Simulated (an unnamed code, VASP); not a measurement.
# Cross-check of AlN between VASP and the unnamed code, part 2 of 2

One calculation is typed for both programs; each brings its own data sets. How far apart do they land? Of the first pair: The cell is taken from a series of runs on this material, whose earlier steps may have relaxed, scaled, displaced or heated it; both programs get it as it stands.

VASP 6.6.1 and the unnamed code.

So far: Set-up; VASP: relaxation of cell and atoms, r2SCAN, pair 1; the unnamed code: relaxation of cell and atoms, r2SCAN, pair 1; Comparison.

## 5. VASP: relaxation of cell and atoms, r2SCAN, pair 2

Level of this step: r2SCAN; plane waves and PAW (Al, N) (VASP).

The relaxed volume is the usual yardstick between codes: in a stiff, nearly cubic crystal its relative difference is about their pressure difference at one cell divided by the bulk modulus. Its start cell is another than that of the pair before, and may be another structure of the material.

File INCAR:

```
SYSTEM = AlN
PREC = Accurate
ENCUT = 660
EDIFF = 1E-07
NELM = 120
ISMEAR = 0
SIGMA = 0.02
LREAL = .FALSE.
ALGO = Normal
METAGGA = R2SCAN
LASPH = .TRUE.
NBANDS = 10
LORBIT = 11
LWAVE = .FALSE.
LCHARG = .FALSE.
ISIF = 3
IBRION = 2
NSW = 80
EDIFFG = -0.005
GGA_COMPAT = .FALSE.
NELMIN = 4
EFERMI = MIDGAP
LMIXTAU = .TRUE.
```

File POSCAR:

```
AlN
1.0
    0.0000000000      2.0169404325      2.0169404325
    2.0169404325      0.0000000000      2.0169404325
    2.0169404325      2.0169404325      0.0000000000
Al N
1 1
Direct
    0.5000000000      0.5000000000      0.5000000000
    0.0000000000      0.0000000000      0.0000000000
```

File KPOINTS:

```
Automatic mesh
0
Gamma
8 8 8
0 0 0
```

PAW data sets: Al and N (PBE family, release 64).

Command:

```sh
$ mpirun -np 1 vasp_std
```

Numbers of over 12 decimals in the logs are rounded to 6 here.

What it wrote:

```text
[banner, memory and clock lines left out]
running    1 mpi-ranks, on    1 nodes
[...]
[... a notice as in an earlier step ...]

 LDA part: xc-table for (None), standard interpolation
 POSCAR, INCAR and KPOINTS ok, starting setup
[...]
entering main loop
       N       E                     dE             d eps       ncg     rms          rms(c)
DAV:   1     0.613873046476E+01    0.61387E+01   -0.46538E+03   580   0.905E+02
DAV:   2    -0.217968698023E+02   -0.27936E+02   -0.27260E+02   694   0.172E+02
DAV:   3    -0.225541752149E+02   -0.75731E+00   -0.75646E+00   720   0.255E+01
DAV:   4    -0.225569829522E+02   -0.28077E-02   -0.28076E-02   682   0.163E+00
[...]
DAV:  16    -0.188960888361E+02   -0.11399E-04   -0.85158E-06   590   0.374E-02    0.334E-03
DAV:  17    -0.188960912307E+02   -0.23946E-05   -0.11606E-06   642   0.882E-03    0.152E-03
DAV:  18    -0.188960912432E+02   -0.12498E-07   -0.69489E-08   316   0.244E-03
   1 F= -.18896091E+02 E0= -.18896091E+02  d E =-.188961E+02
[...]
DAV:   9    -0.188960829367E+02   -0.14072E-07   -0.20245E-09   296   0.341E-04
   2 F= -.18896083E+02 E0= -.18896083E+02  d E =0.830648E-05
 trial-energy change:    0.000008  1 .order    0.000001   -0.000009    0.000011
 step:   0.4457(harm=  0.4457)  dis= 0.00000  next Energy=   -18.896093 (dE=-0.197E-05)
[...]
N       E                     dE             d eps       ncg     rms          rms(c)
DAV:   1    -0.188960896594E+02   -0.67368E-05   -0.95703E-05   594   0.791E-02    0.136E-02
DAV:   2    -0.188960899698E+02   -0.31040E-06   -0.17214E-05   628   0.292E-02    0.410E-03
DAV:   3    -0.188960880856E+02    0.18841E-05   -0.12525E-06   604   0.102E-02    0.110E-03
DAV:   4    -0.188960909178E+02   -0.28321E-05   -0.14624E-07   420   0.374E-03    0.454E-04
DAV:   5    -0.188960885605E+02    0.23572E-05   -0.92288E-08   298   0.277E-03    0.212E-04
DAV:   6    -0.188960904692E+02   -0.19087E-05   -0.11541E-08   296   0.135E-03    0.148E-04
DAV:   7    -0.188960897035E+02    0.76567E-06   -0.44583E-09   296   0.621E-04    0.132E-04
DAV:   8    -0.188960897608E+02   -0.57249E-07   -0.23039E-10   296   0.152E-04
   3 F= -.18896090E+02 E0= -.18896090E+02  d E =0.148240E-05
[...]
reached required accuracy - stopping structural energy minimisation
```

Hardware: 1 MPI rank of Intel Xeon Platinum 8375C at 2.90GHz (Ice Lake), shared host.

OUTCAR, selected parts (step 5):

```text
  Total       -0.0009867     -0.0009867     -0.0009867      0.0000000      0.0000000      0.0000000
  in kB       -0.0962982     -0.0962982     -0.0962982      0.0000000      0.0000000      0.0000000
  external PRESSURE =      -0.0962982 kB  Pullay stress =       0.0000000 kB

 POSITION                                       TOTAL-FORCE (eV/Angst)
 -----------------------------------------------------------------------------------
      2.01718      2.01718      2.01718        -0.000000      0.000000     -0.000000
      0.00000      0.00000      0.00000         0.000000     -0.000000      0.000000
 -----------------------------------------------------------------------------------
    total drift:                                0.000000     -0.000000     -0.000000

  FREE ENERGIE OF THE ION-ELECTRON SYSTEM (eV)
  ---------------------------------------------------
  free  energy   TOTEN  =       -18.8960897608 eV

  energy  without entropy=      -18.8960897608  energy(sigma->0) =      -18.89608976

[... 2 parts as in an earlier step ...]

[... 2 further parts left out ...]
[key lines of the parts left out:]
E-fermi :  12.6354
```

## 6. The unnamed code: relaxation of cell and atoms, r2SCAN, pair 2

Its own start cell and the same functional, mesh and smearing now go to the unnamed code.

The two relaxations start from unlike cells of this crystal, so only their ends are compared.

File input.yaml:

```yaml
crystal:
  lattice:
    - [0.0, 2.034518, 2.034518]
    - [2.034518, 0.0, 2.034518]
    - [2.034518, 2.034518, 0.0]
  atoms:
    - { symbol: Al, position: [0.5, 0.5, 0.5] }
    - { symbol: "N", position: [0.0, 0.0, 0.0] }
kpoints:
  mp_grid: { grid: [8, 8, 8] }
hamiltonian:
  xc: r2scan
  pseudopotentials: { kind: paw, paw: { folder: soft_1 } }
scf:
  occupations: { method: gaussian, width: 0.02 }
output:
  forces: true
  stress: true
  eigenvalues: true
basis:
  ecutwfc: 600.0
relax:
  adjacent_minimum: "off"
  f_tol: 0.005
  max_steps: 80
  cell: { stress_tol: 0.05 }
```

Command:

```sh
$ dft run input.yaml --threads 4 --pin off --max-ram 9216MiB --backend cpu --events-out ev --progress --plain --runs-dir out
```

What it wrote:

```text
[...]
Crystal: 2 atoms, lattice volume = 16.843 Å³
Basis set: ecut = 600 eV, 537 PW (Γ), exchange–correlation on 96×96×96 points (64 copies of the dense FFT grid, shifted against one another)
Bands: 8, of which v1, the nominal top of the filled ones, is band 4 counted from 1 (3 counted from 0)
Symmetry: 48 space group operations
[...]
k-points: 29 of 512
[...]
P = ⅓ Tr σ = -0.0099 GPa (-0.099 kbar)
--- Band table (eV; the first three rows and the last of 29) ---
[...]
--- Relaxed structure (4 steps of the walk, 4 accepted, 1 SCFs on fresh bases) ---
[...]
cell:  # Å, volume = 16.4429 Å³
    - [0, 2.018288, 2.018288]
    - [2.018288, 0, 2.018288]
    - [2.018288, 2.018288, 0]
  atoms:
    - { symbol: Al, position: [0.500000, 0.500000, 0.500000] }
    - { symbol: N, position: [0, 0, 0] }
[key lines of the parts left out:]
SCF converged after 4 iterations
Free energy (F): -928.157149 eV
Fermi energy:    13.860768 eV
```

Elapsed: 2.2 s, on 4 threads of Arm Neoverse V1, shared host; peak memory 0.33 GiB.

## 7. Comparison

The two programs side by side:

```
                                         quantity  unnamed  VASP  difference
                                      volume (Å³)   16.44  16.42     +0.16 %
edge a after relaxation, in the typed setting (Å)   2.854  2.853     +0.06 %
```

## 8. Summary of results

```yaml
difference_in_volume_relaxation_of_cell_and_atoms_r2scan_pair_1: 0.17 %
difference_in_volume_relaxation_of_cell_and_atoms_r2scan_pair_2: 0.16 %
```

The difference in volume is 0.17 % (relaxation of cell and atoms, r2SCAN, pair 1), within the 1.2 % picked in this series as the mark of a large difference, as far as the stopping tolerances let one tell. How closely two codes agree says nothing of how well the functional describes the real material.

[Lines on the potential files, build, host, timing and source positions are cut from VASP's logs without a mark.]

[Logs are printed without paths, hosts, clocks, repeated set-up lines and the standing remarks that a program may print on its own settings, such as how far it seeks lower states.]

[Hosts, paths, dates, database ids (printed as entryN), source tags and the programs' standing remarks are cut or masked in the printed files.]

[VASP runs that did not converge can be left out without a line of their own.]
